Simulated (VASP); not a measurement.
# ScCu (Pm-3m) in VASP: a series of runs

The runs below take ScCu through single point, with PBEsol+D3(BJ).

Everything below comes from runs of VASP 6.6.1. Logs are shortened: lines on timing, memory, paths and dates and some standing lists are left out, and cuts for length are marked.

## (1) The cell of the first run

The structure is cubic, space group Pm-3m (No. 221). Conventional cell: a = 3.256 Å, b = 3.256 Å, c = 3.256 Å, α = 90.00°, β = 90.00°, γ = 90.00°. Within 3.7 Å of Sc (site symmetry m-3m) lie 8 Cu at 2.82 Å and 6 Sc at 3.26 Å. Within 3.7 Å of Cu (site symmetry m-3m) lie 8 Sc at 2.82 Å and 6 Cu at 3.26 Å.

## (2) Single point, PBEsol+D3(BJ)

INCAR reads:

```
  ALGO = Normal
  EDIFF = 1E-6
  ENCUT = 520
  GGA = PS
  ISIF = 2
  ISMEAR = -1
  IVDW = 12
  LASPH = True
  LCHARG = True
  LELF = True
  LREAL = False
  LVHAR = True
  LWAVE = False
  NBANDS = 18
  NELM = 80
  PREC = Accurate
  SIGMA = 0.05
```

KPOINTS reads:

```
k-points
0
Gamma
  9 9 9
```

POSCAR reads:

```
ScCu
1.0
    3.2560000000      0.0000000000      0.0000000000
    0.0000000000      3.2560000000      0.0000000000
    0.0000000000      0.0000000000      3.2560000000
Sc Cu
1 1
Direct
    0.5000000000      0.5000000000      0.5000000000
    0.0000000000      0.0000000000      0.0000000000
```

Potentials or basis: VASP PAW PBE potentials, release 64 (Sc_sv, Cu).

The run is started by

```bash
$ cat potpaw_PBE.64/Sc_sv/POTCAR potpaw_PBE.64/Cu/POTCAR > POTCAR
$ mpirun -np 1 vasp_std > vasp.out
```

OUTCAR:

```text
EDIFF = 1E-6
   ENCUT = 520
   GGA = PS
   ISIF = 2
   ISMEAR = -1
   IVDW = 12
   LASPH = True
   LREAL = False
   NELM = 80
   PREC = Accurate
 IVDW          = 12

 ion  position               nearest neighbor table
   1  0.500  0.500  0.500-   2 2.82   2 2.82   2 2.82   2 2.82   2 2.82   2 2.82   2 2.82   2 2.82

   2  0.000  0.000  0.000-   1 2.82   1 2.82   1 2.82   1 2.82   1 2.82   1 2.82   1 2.82   1 2.82

  LATTYP: Found a simple cubic cell.
 ALAT       =     3.2560000000

  Lattice vectors:

 A1 = (   3.2560000000,   0.0000000000,   0.0000000000)
 A2 = (   0.0000000000,   3.2560000000,   0.0000000000)
 A3 = (   0.0000000000,   0.0000000000,   3.2560000000)

Analysis of symmetry for initial positions (statically):
=====================================================================
 Subroutine PRICEL returns:
 Original cell was already a primitive cell.

 Routine SETGRP: Setting up the symmetry group for a
 simple cubic supercell.

 Subroutine GETGRP returns: Found 48 space group operations
 (whereof 48 operations were pure point group operations)
 out of a pool of 48 trial point group operations.

The static configuration has the point symmetry O_h .

Analysis of symmetry for dynamics (positions and initial velocities):
=====================================================================
 Subroutine PRICEL returns:
 Original cell was already a primitive cell.

 Routine SETGRP: Setting up the symmetry group for a
 simple cubic supercell.

 Subroutine GETGRP returns: Found 48 space group operations
 (whereof 48 operations were pure point group operations)
 out of a pool of 48 trial point group operations.

The dynamic configuration has the point symmetry O_h .

 Subroutine INISYM returns: Found 48 space group operations
 (whereof 48 operations are pure point group operations),
 and found     1 'primitive' translations

----------------------------------------------------------------------------------------

                                     Primitive cell

  volume of cell :      34.5186

  direct lattice vectors                    reciprocal lattice vectors
     3.256000000  0.000000000  0.000000000     0.307125307  0.000000000  0.000000000
     0.000000000  3.256000000  0.000000000     0.000000000  0.307125307  0.000000000
     0.000000000  0.000000000  3.256000000     0.000000000  0.000000000  0.307125307

  length of vectors
     3.256000000  3.256000000  3.256000000     0.307125307  0.307125307  0.307125307

[... 77 lines left out ...]
   LASPH  =      T    aspherical Exc in radial PAW
   ENCUT  =  520.0 eV  38.22 Ry    6.18 a.u.   6.05  6.05  6.05*2*pi/ulx,y,z
   NELM   =     80;   NELMIN=  2; NELMDL= -5     # of ELM steps
   EDIFF  = 0.1E-05   stopping-criterion for ELM
   LREAL  =      F    real-space projection
   EDIFFG = 0.1E-04   stopping-criterion for IOM
   NSW    =      0    number of steps for IOM
   IBRION =     -1    ionic relax: 0-MD 1-quasi-New 2-CG
   NFREE  =      0    steps in history (QN), initial steepest desc. (CG)
   ISIF   =      2    stress and relaxation
   ISYM   =      2    0-nonsym 1-usesym 2-fastsym
   POTIM  = 0.5000    time-step for ionic-motion
   TEBEG  =    0.0;   TEEND  =   0.0 temperature during run
   PSTRESS=    0.0 pullay stress
   NELECT =      22.0000    total number of electrons
   NUPDOWN=      -1.0000    fix difference up-down
   EMIN   =  10.00;   EMAX   =-10.00  energy-range for DOS
   EFERMI =   0.00;   METHOD = LEGACY
   ISMEAR =    -1;   SIGMA  =   0.05  broadening in eV -4-tet -1-fermi 0-gaus
   EFERMI_NEDOS =   21; number of points for ismear=-14 and -15
   IALGO  =     38    algorithm
   IMIX   =      4    mixing-type and parameters
     AMIX     =   0.40;   BMIX     =  1.00
     AMIX_MAG =   1.60;   BMIX_MAG =  1.00
  volume/ion in A,a.u.               =      17.26       116.47
  Fermi-wavevector in a.u.,A,eV,Ry     =   1.408850  2.662340 27.005625  1.984857
  Thomas-Fermi vector in A             =   2.530966
   LORBIT       =      0    0 simple, 1 ext, 2 COOP (PROOUT), +10 PAW based schemes
   GGA     = PS    functional components
   LHFCALC =     F    Hartree Fock is set to
   AEXX    =    0.0000 exact exchange contribution
   IVDW    =    12    specifies the selected vdW correction
   LEPSILON=     F    determine dielectric tensor
   LRPA    =     F    only Hartree local field effects (RPA)
 non-spin polarized calculation
  energy-cutoff  :      520.00
  volume of cell :       34.52
 maximum number of plane-waves:       943
   NGX = 13   NGY = 13   NGZ = 13

 number of electron      21.9999972 magnetization

 Free energy of the ion-electron system (eV)
  ---------------------------------------------------
  ext. energy  EPLUGINS =         0.00000000
  ---------------------------------------------------
  free energy    TOTEN  =       -11.42905370 eV

  energy without entropy =      -11.41427433  energy(sigma->0) =      -11.42166401

 E-fermi :   5.2951     XC(G=0): -11.2586

 val. band max:        5.2768134294   @ k =   0.4444   0.4444   0.1111
 cond. band min:       5.3147191277   @ k =   0.3333   0.3333   0.2222
 fundamental gap:      0.0379056984
 Fermi energy:         5.2950653928

 k-point     1 :       0.0000    0.0000    0.0000
  band No.  band energies     occupation
      1     -44.1124      2.00000
      2     -22.7187      2.00000
      3     -22.7187      2.00000
      4     -22.7187      2.00000
      5      -1.7184      2.00000
      6       1.5468      2.00000
[... 481 lines left out ...]
      5       1.3484      2.00000
      6       1.6341      2.00000
[... 10 lines left out ...]
     17      12.2319      0.00000
     18      13.7363      0.00000

 [... further k-points ...]

------------------------ aborting loop because EDIFF is reached ----------------------------------------

 Edisp (eV)   -0.91943

 E8    (eV) :    -0.6308

  FORCE on cell =-STRESS in cart. coord.  units (eV):
  Direction    XX          YY          ZZ          XY          YZ          ZX
  --------------------------------------------------------------------------------------
  -------------------------------------------------------------------------------------
  Total      -1.68029    -1.68029    -1.68029     0.00000     0.00000     0.00000
  in kB     -77.99044   -77.99044   -77.99044     0.00000     0.00000     0.00000
  external pressure =      -77.99 kB  Pullay stress =        0.00 kB

 VOLUME and BASIS-vectors are now :
 -----------------------------------------------------------------------------
  energy-cutoff  :      520.00
  volume of cell :       34.52
      direct lattice vectors                 reciprocal lattice vectors
     3.256000000  0.000000000  0.000000000     0.307125307  0.000000000  0.000000000
     0.000000000  3.256000000  0.000000000     0.000000000  0.307125307  0.000000000
     0.000000000  0.000000000  3.256000000     0.000000000  0.000000000  0.307125307

 POSITION                                       TOTAL-FORCE (eV/Angst)
 -----------------------------------------------------------------------------------
      1.62800      1.62800      1.62800         0.000000      0.000000      0.000000
      0.00000      0.00000      0.00000         0.000000      0.000000      0.000000
 -----------------------------------------------------------------------------------
    total drift:                                0.000000      0.000000     -0.000000

  FREE ENERGIE OF THE ION-ELECTRON SYSTEM (eV)
  ---------------------------------------------------
  free  energy   TOTEN  =       -12.3484798866 eV

  energy  without entropy=      -12.3337005127  energy(sigma->0) =      -12.34109020
```

OSZICAR:

```text
N       E                     dE             d eps       ncg     rms          rms(c)
DAV:   1     0.214466465571E+03    0.21447E+03   -0.11150E+04  1300   0.165E+03
DAV:   2    -0.486453701248E+01   -0.21933E+03   -0.21382E+03  1260   0.400E+02
DAV:   3    -0.135439005970E+02   -0.86794E+01   -0.85416E+01  1634   0.114E+02
DAV:   4    -0.136848384089E+02   -0.14094E+00   -0.14052E+00  1810   0.136E+01
DAV:   5    -0.136864190546E+02   -0.15806E-02   -0.15804E-02  1714   0.124E+00    0.127E+01
DAV:   6    -0.133306085200E+02    0.35581E+00   -0.26422E+01  1288   0.108E+02    0.811E+00
DAV:   7    -0.114798690335E+02    0.18507E+01   -0.65109E+00  1660   0.484E+01    0.124E+00
DAV:   8    -0.114519418232E+02    0.27927E-01   -0.28379E-01  2004   0.581E+00    0.127E+00
DAV:   9    -0.114414563569E+02    0.10485E-01   -0.20365E-01  1712   0.947E+00    0.764E-01
DAV:  10    -0.114291097015E+02    0.12347E-01   -0.51545E-02  1694   0.473E+00    0.912E-02
DAV:  11    -0.114290485542E+02    0.61147E-04   -0.13549E-03  1832   0.652E-01    0.228E-02
DAV:  12    -0.114290586807E+02   -0.10127E-04   -0.10746E-04  1860   0.181E-01    0.192E-02
DAV:  13    -0.114290535621E+02    0.51186E-05   -0.23794E-05  1912   0.972E-02    0.802E-04
DAV:  14    -0.114290537004E+02   -0.13831E-06   -0.63852E-07   792   0.723E-03
   1 F= -.12348480E+02 E0= -.12341090E+02  d E =-.147794E-01
```

stdout:

```text
POSCAR found type information on POSCAR ScCu
 POSCAR found :  2 types and       2 ions
 scaLAPACK will be used
 -----------------------------------------------------------------------------
|                                                                             |
|                                                                             |
|     You enforced a specific xc type in the INCAR file but a different       |
|     I HOPE YOU KNOW WHAT YOU ARE DOING!                                     |
|                                                                             |
 -----------------------------------------------------------------------------

 LDA part: xc-table for (Slater+PW92), standard interpolation
 POSCAR, INCAR and KPOINTS ok, starting setup
 FFT: planning ... GRIDC
 FFT: planning ... GRID_SOFT
 FFT: planning ... GRID
 WAVECAR not read
 entering main loop
```

Run time: 43 s. Hardware: 1 thread of AMD EPYC 7R43 (Zen 3), shared host; peak memory 0.12 GiB.

Results:

| Quantity | Value |
| --- | --- |
| Free energy | -12.3485 eV |
| Pressure | -7.8 GPa |
| Band gap on the k mesh | zero (band 11 reaches 5.88 eV, above the bottom of band 12 at 4.10 eV) |
| Dispersion energy per atom | -0.460 eV |

Caveat: three body term missing; the PAW data sets were made with another functional, which shifts forces and pressure a little; pairwise dispersion overbinds metals, which lowers pressure and volume.

## (3) Single point, PBEsol+D3(BJ)

INCAR reads:

```
SYSTEM = ScCu
PREC = Accurate ; ENCUT = 520
EDIFF = 1E-6 ; ISMEAR = -1
SIGMA = 0.05 ; LREAL = .FALSE.
LASPH = .TRUE. ; NELM = 60
ALGO = Normal ; ISIF = 2
LWAVE = .FALSE. ; LCHARG = .FALSE.
GGA = PS ; IVDW = 12
NBANDS = 18
```

KPOINTS reads:

```
Automatic mesh
0
G
  9 9 9
  0 0 0
```

POSCAR is that of step 2.

Potentials or basis: VASP PAW PBE potentials, release 64 (Sc_sv, Cu).

The run is started by

```bash
$ cat potpaw_PBE.64/Sc_sv/POTCAR potpaw_PBE.64/Cu/POTCAR > POTCAR
$ mpirun -np 1 vasp_std > vasp.out
```

It took 39 s on 1 thread of AMD EPYC 7R43 (Zen 3), shared host; peak memory 0.12 GiB.

The run converged. Its results:

| Property | Result |
| --- | --- |
| Free energy | -12.3485 eV |
| Pressure | -7.8 GPa |
| Band gap on the k mesh | zero (band 11 reaches 5.88 eV, above the bottom of band 12 at 4.10 eV) |
| Dispersion energy per atom | -0.460 eV |

Levels at points of the mesh, in eV from the Fermi level:
| k point | band 9 | band 10 | band 11 | band 12 | band 13 | band 14 |
| --- | --- | --- | --- | --- | --- | --- |
| (0.00, 0.00, 0.00) | -2.91 | -2.91 | 0.59 | 0.59 | 3.25 | 3.25 |

Caveat: three body term missing; the PAW data sets were made with another functional, which shifts forces and pressure a little; pairwise dispersion overbinds metals, which lowers pressure and volume.
